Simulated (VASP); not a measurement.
# MnV (Pm-3m) in VASP: a series of runs

The runs below take MnV through single point, with r2SCAN.

All numbers are computed with VASP 6.6.1; they aren't measurements. Logs are shortened: lines on timing, memory, paths and dates and some standing lists are left out, and cuts for length are marked.

## 1. The cell of the first run

Symmetry: Pm-3m, No. 221, cubic system. The conventional cell has a = 2.978 Å, b = 2.978 Å, c = 2.978 Å, α = 90.00°, β = 90.00°, γ = 90.00°. Mn (site symmetry m-3m) has 8 V at 2.58 Å and 6 Mn at 2.98 Å within 3.4 Å. Within 3.4 Å of V (site symmetry m-3m) lie 8 Mn at 2.58 Å and 6 V at 2.98 Å.

## 2. Single point, r2SCAN, collinear spin, ferrimagnetic start

POSCAR

```
MnV
1.0
    2.9778116619      0.0000000000      0.0000000000
    0.0000000000      2.9778116619      0.0000000000
    0.0000000000      0.0000000000      2.9778116619
Mn V
1 1
Direct
    0.0000000000      0.0000000000      0.0000000000
    0.5000000000      0.5000000000      0.5000000000
```

INCAR.step1

```
SYSTEM = MnV
PREC = Accurate ; ENCUT = 520
ISMEAR = 0 ; SIGMA = 0.1
LREAL = .FALSE. ; LASPH = .TRUE.
NELM = 150 ; ISPIN = 2
MAGMOM = 2.93 -2.16 ; LMAXMIX = 4
NBANDS = 24 ; GGA = PE
ALGO = Normal ; EDIFF = 1E-4
LWAVE = .TRUE. ; LCHARG = .FALSE.
```

INCAR.step2

```
SYSTEM = MnV
PREC = Accurate ; ENCUT = 520
EDIFF = 1E-7 ; ISMEAR = 0
SIGMA = 0.1 ; LREAL = .FALSE.
LASPH = .TRUE. ; NELM = 150
ALGO = Normal ; ISIF = 2
LWAVE = .FALSE. ; LCHARG = .TRUE.
ISPIN = 2 ; MAGMOM = 2.93 -2.16
LORBIT = 11 ; LMAXMIX = 4
METAGGA = R2SCAN ; LMIXTAU = .TRUE.
LELF = .TRUE. ; LVHAR = .TRUE.
NBANDS = 24 ; ISTART = 1
```

KPOINTS

```
Automatic mesh
0
G
  14 14 14
  0 0 0
```

Potentials or basis: VASP PAW PBE potentials, release 64 (Mn_pv, V_sv).

Launch:

```bash
$ cat potpaw_PBE.64/Mn_pv/POTCAR potpaw_PBE.64/V_sv/POTCAR > POTCAR
$ cp INCAR.step1 INCAR
$ mpirun -np 1 vasp_std > vasp.out
$ cp INCAR.step2 INCAR
$ mpirun -np 1 vasp_std > vasp.out
```

OUTCAR:

```text
SYSTEM = MnV
   PREC = Accurate
   ENCUT = 520
   EDIFF = 1E-7
   ISMEAR = 0
   LREAL = .FALSE.
   LASPH = .TRUE.
   NELM = 150
   ISIF = 2
   ISPIN = 2
   LORBIT = 11
   METAGGA = R2SCAN
   ISTART = 1

 ion  position               nearest neighbor table
   1  0.000  0.000  0.000-   2 2.58   2 2.58   2 2.58   2 2.58   2 2.58   2 2.58   2 2.58   2 2.58

   2  0.500  0.500  0.500-   1 2.58   1 2.58   1 2.58   1 2.58   1 2.58   1 2.58   1 2.58   1 2.58

  LATTYP: Found a simple cubic cell.
 ALAT       =     2.9778116619

  Lattice vectors:

 A1 = (   2.9778116619,   0.0000000000,   0.0000000000)
 A2 = (   0.0000000000,   2.9778116619,   0.0000000000)
 A3 = (   0.0000000000,   0.0000000000,   2.9778116619)

Analysis of symmetry for initial positions (statically):
=====================================================================
 Subroutine PRICEL returns:
 Original cell was already a primitive cell.

 Routine SETGRP: Setting up the symmetry group for a
 simple cubic supercell.

 Subroutine GETGRP returns: Found 48 space group operations
 (whereof 48 operations were pure point group operations)
 out of a pool of 48 trial point group operations.

The static configuration has the point symmetry O_h .

Analysis of symmetry for dynamics (positions and initial velocities):
=====================================================================
 Subroutine PRICEL returns:
 Original cell was already a primitive cell.

 Routine SETGRP: Setting up the symmetry group for a
 simple cubic supercell.

 Subroutine GETGRP returns: Found 48 space group operations
 (whereof 48 operations were pure point group operations)
 out of a pool of 48 trial point group operations.

The dynamic configuration has the point symmetry O_h .

Analysis of structural, dynamic, and magnetic symmetry:
=====================================================================
 Subroutine PRICEL returns:
 Original cell was already a primitive cell.

 Routine SETGRP: Setting up the symmetry group for a
 simple cubic supercell.

 Subroutine GETGRP returns: Found 48 space group operations
 (whereof 48 operations were pure point group operations)
 out of a pool of 48 trial point group operations.

The overall configuration has the point symmetry O_h .

 Subroutine INISYM returns: Found 48 space group operations
 (whereof 48 operations are pure point group operations),
 and found     1 'primitive' translations

----------------------------------------------------------------------------------------

                                     Primitive cell

  volume of cell :      26.4053

  direct lattice vectors                    reciprocal lattice vectors
     2.977811662  0.000000000  0.000000000     0.335817074  0.000000000  0.000000000
     0.000000000  2.977811662  0.000000000     0.000000000  0.335817074  0.000000000
     0.000000000  0.000000000  2.977811662     0.000000000  0.000000000  0.335817074

  length of vectors
     2.977811662  2.977811662  2.977811662     0.335817074  0.335817074  0.335817074

  position of ions in fractional coordinates (direct lattice)
     0.000000000  0.000000000  0.000000000
     0.500000000  0.500000000  0.500000000

  ion indices of the primitive-cell ions
   primitive index   ion index
                 1           1
                 2           2

----------------------------------------------------------------------------------------

 KPOINTS: Automatic mesh

Automatic generation of k-mesh.
 Grid dimensions read from file:
 generate k-points for:   14   14   14

 Generating k-lattice:

  Cartesian coordinates                     Fractional coordinates (reciprocal lattice)
     0.023986934  0.000000000  0.000000000     0.071428571  0.000000000  0.000000000
     0.000000000  0.023986934  0.000000000     0.000000000  0.071428571  0.000000000
     0.000000000  0.000000000  0.023986934     0.000000000  0.000000000  0.071428571

  Length of vectors
     0.023986934  0.023986934  0.023986934

  Shift w.r.t. Gamma in fractional coordinates (k-lattice)
     0.000000000  0.000000000  0.000000000

 Subroutine IBZKPT returns following result:
 ===========================================

 Found    120 irreducible k-points:

 Following reciprocal coordinates:
            Coordinates               Weight
  0.000000  0.000000  0.000000      1.000000
  0.071429  0.000000  0.000000      6.000000
  0.142857  0.000000  0.000000      6.000000
  0.214286  0.000000  0.000000      6.000000
  0.285714  0.000000  0.000000      6.000000
  0.357143  0.000000  0.000000      6.000000
[... 16 lines left out ...]
  0.285714  0.214286  0.000000     24.000000
  0.357143  0.214286  0.000000     24.000000
 [... further k-points ...]
   k-points           NKPTS =    120   k-points in BZ     NKDIM =    120   number of bands    NBANDS=     24
   number of dos      NEDOS =    301   number of ions     NIONS =      2
   total plane-waves  NPLWV =  13824
   dimension x,y,z NGX =    24 NGY =   24 NGZ =   24
   dimension x,y,z NGXF=    48 NGYF=   48 NGZF=   48
   ions per type =               1   1
   NGX,Y,Z   is equivalent  to a cutoff of  13.40, 13.40, 13.40 a.u.
   NGXF,Y,Z  is equivalent  to a cutoff of  26.80, 26.80, 26.80 a.u.
 SYSTEM =  MnV
   PREC   = accura    normal or accurate (medium, high low for compatibility)
   ISTART =      1    job   : 0-new  1-cont  2-samecut
   ICHARG =      0    charge: 1-file 2-atom 10-const
   ISPIN  =      2    spin polarized calculation?
   LNONCOLLINEAR =      F non collinear calculations
   LSORBIT =      F    spin-orbit coupling
   LASPH  =      T    aspherical Exc in radial PAW
   ENCUT  =  520.0 eV  38.22 Ry    6.18 a.u.   5.54  5.54  5.54*2*pi/ulx,y,z
   NELM   =    150;   NELMIN=  2; NELMDL=  0     # of ELM steps
   EDIFF  = 0.1E-06   stopping-criterion for ELM
   LREAL  =      F    real-space projection
   EDIFFG = 0.1E-05   stopping-criterion for IOM
   NSW    =      0    number of steps for IOM
   IBRION =     -1    ionic relax: 0-MD 1-quasi-New 2-CG
   NFREE  =      0    steps in history (QN), initial steepest desc. (CG)
   ISIF   =      2    stress and relaxation
   ISYM   =      2    0-nonsym 1-usesym 2-fastsym
   POTIM  = 0.5000    time-step for ionic-motion
   TEBEG  =    0.0;   TEEND  =   0.0 temperature during run
   PSTRESS=    0.0 pullay stress
   NELECT =      26.0000    total number of electrons
   NUPDOWN=      -1.0000    fix difference up-down
   EMIN   =  10.00;   EMAX   =-10.00  energy-range for DOS
   EFERMI =   0.00;   METHOD = LEGACY
   ISMEAR =     0;   SIGMA  =   0.10  broadening in eV -4-tet -1-fermi 0-gaus
   EFERMI_NEDOS =   21; number of points for ismear=-14 and -15
   IALGO  =     38    algorithm
   IMIX   =      4    mixing-type and parameters
     AMIX     =   0.40;   BMIX     =  1.00
     AMIX_MAG =   1.60;   BMIX_MAG =  1.00
  volume/ion in A,a.u.               =      13.20        89.10
  Fermi-wavevector in a.u.,A,eV,Ry     =   1.628679  3.077756 36.090732  2.652594
  Thomas-Fermi vector in A             =   2.721270
   LORBIT       =     11    0 simple, 1 ext, 2 COOP (PROOUT), +10 PAW based schemes
   METAGGA = R2SCAN    functional components
   LHFCALC =     F    Hartree Fock is set to
   AEXX    =    0.0000 exact exchange contribution
   IVDW    =     0    specifies the selected vdW correction
   LEPSILON=     F    determine dielectric tensor
   LRPA    =     F    only Hartree local field effects (RPA)
 spin polarized calculation
 Gauss-broadening in eV      SIGMA  =   0.10
  energy-cutoff  :      520.00
  volume of cell :       26.41
 maximum number of plane-waves:       739
 NGX is ok and might be reduce to    24
   NGX = 11   NGY = 11   NGZ = 11

 number of electron      25.9999994 magnetization      -0.0000219

 number of electron      25.9999994 magnetization       0.0000069

 Free energy of the ion-electron system (eV)
  ---------------------------------------------------
  ext. energy  EPLUGINS =         0.00000000
  ---------------------------------------------------
  free energy    TOTEN  =       -28.95491819 eV

  energy without entropy =      -28.95224577  energy(sigma->0) =      -28.95358198

 E-fermi :   9.0978     XC(G=0): -14.1389

 val. band max:        9.0664813506   @ k =   0.4286   0.4286   0.0714
 cond. band min:       9.0988447508   @ k =   0.5000   0.1429   0.0000
 fundamental gap:      0.0323634002
 Fermi energy:         9.0978167074

 spin component 1

 k-point     1 :       0.0000    0.0000    0.0000
  band No.  band energies     occupation
      1     -57.9966      1.00000
      2     -40.5055      1.00000
      3     -40.5055      1.00000
      4     -40.5055      1.00000
      5     -30.5805      1.00000
      6     -30.5805      1.00000
[... 16 lines left out ...]
     23      25.3402      0.00000
     24      30.8908      0.00000
[... 598 lines left out ...]
      2     -40.5556      1.00000
      3     -40.5257      1.00000
      4     -40.4959      1.00000
      5     -30.7227      1.00000
      6     -30.6386      1.00000
[... 16 lines left out ...]
     23      26.1610      0.00000
     24      27.9159      0.00000

 [... further k-points ...]

 spin component 2

 k-point     1 :       0.0000    0.0000    0.0000
  band No.  band energies     occupation
      1     -57.9965      1.00000
      2     -40.5056      1.00000
      3     -40.5055      1.00000
      4     -40.5055      1.00000
      5     -30.5805      1.00000
      6     -30.5805      1.00000
[... 16 lines left out ...]
     23      25.3402      0.00000
     24      30.8908      0.00000
[... 598 lines left out ...]
      2     -40.5557      1.00000
      3     -40.5258      1.00000
      4     -40.4960      1.00000
      5     -30.7227      1.00000
      6     -30.6386      1.00000
[... 16 lines left out ...]
     23      26.1610      0.00000
     24      27.9159      0.00000

 [... further k-points ...]
[... 5 lines left out ...]
  --------------------------------------------------------------------------------------
  -------------------------------------------------------------------------------------
  Total       -4.1205646     -4.1205646     -4.1205646      0.0000000      0.0000000     -0.0000000
  in kB     -250.0205085   -250.0205085   -250.0205085      0.0000000      0.0000000     -0.0000000
  external PRESSURE =    -250.0205085 kB  Pullay stress =       0.0000000 kB

 VOLUME and BASIS-vectors are now :
 -----------------------------------------------------------------------------
  energy-cutoff  :      520.00
  volume of cell :       26.41
      direct lattice vectors                 reciprocal lattice vectors
     2.977811662  0.000000000  0.000000000     0.335817074  0.000000000  0.000000000
     0.000000000  2.977811662  0.000000000     0.000000000  0.335817074  0.000000000
     0.000000000  0.000000000  2.977811662     0.000000000  0.000000000  0.335817074

 POSITION                                       TOTAL-FORCE (eV/Angst)
 -----------------------------------------------------------------------------------
      0.00000      0.00000      0.00000         0.000000      0.000000      0.000000
      1.48891      1.48891      1.48891         0.000000      0.000000      0.000000
 -----------------------------------------------------------------------------------
    total drift:                                0.000000      0.000000     -0.000000

  FREE ENERGIE OF THE ION-ELECTRON SYSTEM (eV)
  ---------------------------------------------------
  free  energy   TOTEN  =       -28.9549181909 eV

  energy  without entropy=      -28.9522457678  energy(sigma->0) =      -28.95358198

 total charge

# of ion       s       p       d       tot
------------------------------------------
    1        0.410   6.332   5.070  11.813
    2        2.314   6.251   2.879  11.444
--------------------------------------------------
tot          2.724  12.584   7.949  23.257

 magnetization (x)

# of ion       s       p       d       tot
------------------------------------------
    1       -0.000   0.000  -0.000  -0.000
    2        0.000   0.000   0.000   0.000
--------------------------------------------------
tot         -0.000   0.000  -0.000  -0.000
```

Wall time 7.2 min (1 thread of Intel Xeon Platinum 8259CL at 2.50GHz (Skylake/Cascade Lake), shared host); peak memory 0.24 GiB.

Results:

```
Free energy                                           : -28.9549 eV
Pressure                                              : -25.0 GPa
Band gap on the k mesh                                : zero (filled and empty bands overlap)
Net moment                                            : 0.00 μB per cell
Valence electrons inside the program's atomic spheres : Mn 11.81; V 11.44
```

Caveat: the pressure is far from zero, so the cell isn’t at rest at this level; the potentials were made for another functional, which shifts forces and pressure.

## 3. Single point, r2SCAN, collinear spin, ferrimagnetic start

POSCAR is that of step 2.

INCAR.step1

```
ALGO = Normal
EDIFF = 1E-4
ENCUT = 520
GGA = PE
ISMEAR = 0
ISPIN = 2
LASPH = True
LCHARG = False
LMAXMIX = 4
LREAL = False
LWAVE = True
MAGMOM = 2.93 -2.16
NBANDS = 24
NELM = 150
PREC = Accurate
SIGMA = 0.1
```

INCAR.step2

```
ALGO = Normal
EDIFF = 1E-6
ENCUT = 520
ISIF = 2
ISMEAR = 0
ISPIN = 2
ISTART = 1
LASPH = True
LCHARG = True
LELF = True
LMAXMIX = 4
LMIXTAU = True
LORBIT = 11
LREAL = False
LVHAR = True
LWAVE = False
MAGMOM = 2.93 -2.16
METAGGA = R2SCAN
NBANDS = 24
NELM = 150
PREC = Accurate
SIGMA = 0.1
```

KPOINTS

```
k-points
0
Gamma
  14 14 14
```

Potentials or basis: VASP PAW PBE potentials, release 64 (Mn_pv, V_sv).

Launch:

```bash
$ cat potpaw_PBE.64/Mn_pv/POTCAR potpaw_PBE.64/V_sv/POTCAR > POTCAR
$ cp INCAR.step1 INCAR
$ mpirun -np 1 vasp_std > vasp.out
$ cp INCAR.step2 INCAR
$ mpirun -np 1 vasp_std > vasp.out
```

Wall time 6.6 min (1 thread of Intel Xeon Platinum 8259CL at 2.50GHz (Skylake/Cascade Lake), shared host); peak memory 0.24 GiB.

The run converged. Its results:

```yaml
Free_energy: -28.9549 eV
Pressure: -25.0 GPa
Band_gap_on_the_k_mesh: zero (filled and empty bands overlap)
Net_moment: 0.00 μB per cell
Valence_electrons_inside_the_program's_atomic_spheres: Mn 11.81; V 11.44
```

Levels at points of the mesh, in eV from the Fermi level:
Spin up:
| k point | band 10 | band 11 | band 12 | band 13 | band 14 | band 15 | band 16 | band 17 |
| --- | --- | --- | --- | --- | --- | --- | --- | --- |
| (0.00, 0.00, 0.00) | -3.53 | -0.83 | -0.83 | -0.83 | 1.37 | 1.37 | 2.37 | 2.37 |
| (0.50, 0.00, 0.00) | -1.43 | -1.02 | -0.75 | -0.75 | 0.02 | 0.19 | 0.19 | 1.40 |
| (0.50, 0.50, 0.00) | -2.12 | -2.12 | 0.77 | 0.77 | 1.05 | 1.05 | 1.41 | 2.31 |
| (0.50, 0.50, 0.50) | -2.17 | -2.05 | -2.05 | -2.05 | 1.10 | 1.10 | 2.38 | 2.38 |
Spin down:
```csv
k point,band 9,band 10,band 11,band 12,band 13,band 14,band 15,band 16,band 17,band 18
"(0.00, 0.00, 0.00)",-3.53,-3.53,-0.83,-0.83,-0.83,1.37,1.37,2.37,2.37,2.37
"(0.50, 0.00, 0.00)",-3.84,-1.43,-1.02,-0.75,-0.75,0.02,0.19,0.19,1.40,1.80
"(0.50, 0.50, 0.00)",-3.84,-2.11,-2.11,0.77,0.77,1.05,1.05,1.41,2.31,2.60
"(0.50, 0.50, 0.50)",-2.17,-2.17,-2.05,-2.05,-2.05,1.10,1.10,2.37,2.38,9.22
```

Caveat: the pressure is far from zero, so the cell isn’t at rest at this level; the potentials were made for another functional, which shifts forces and pressure.
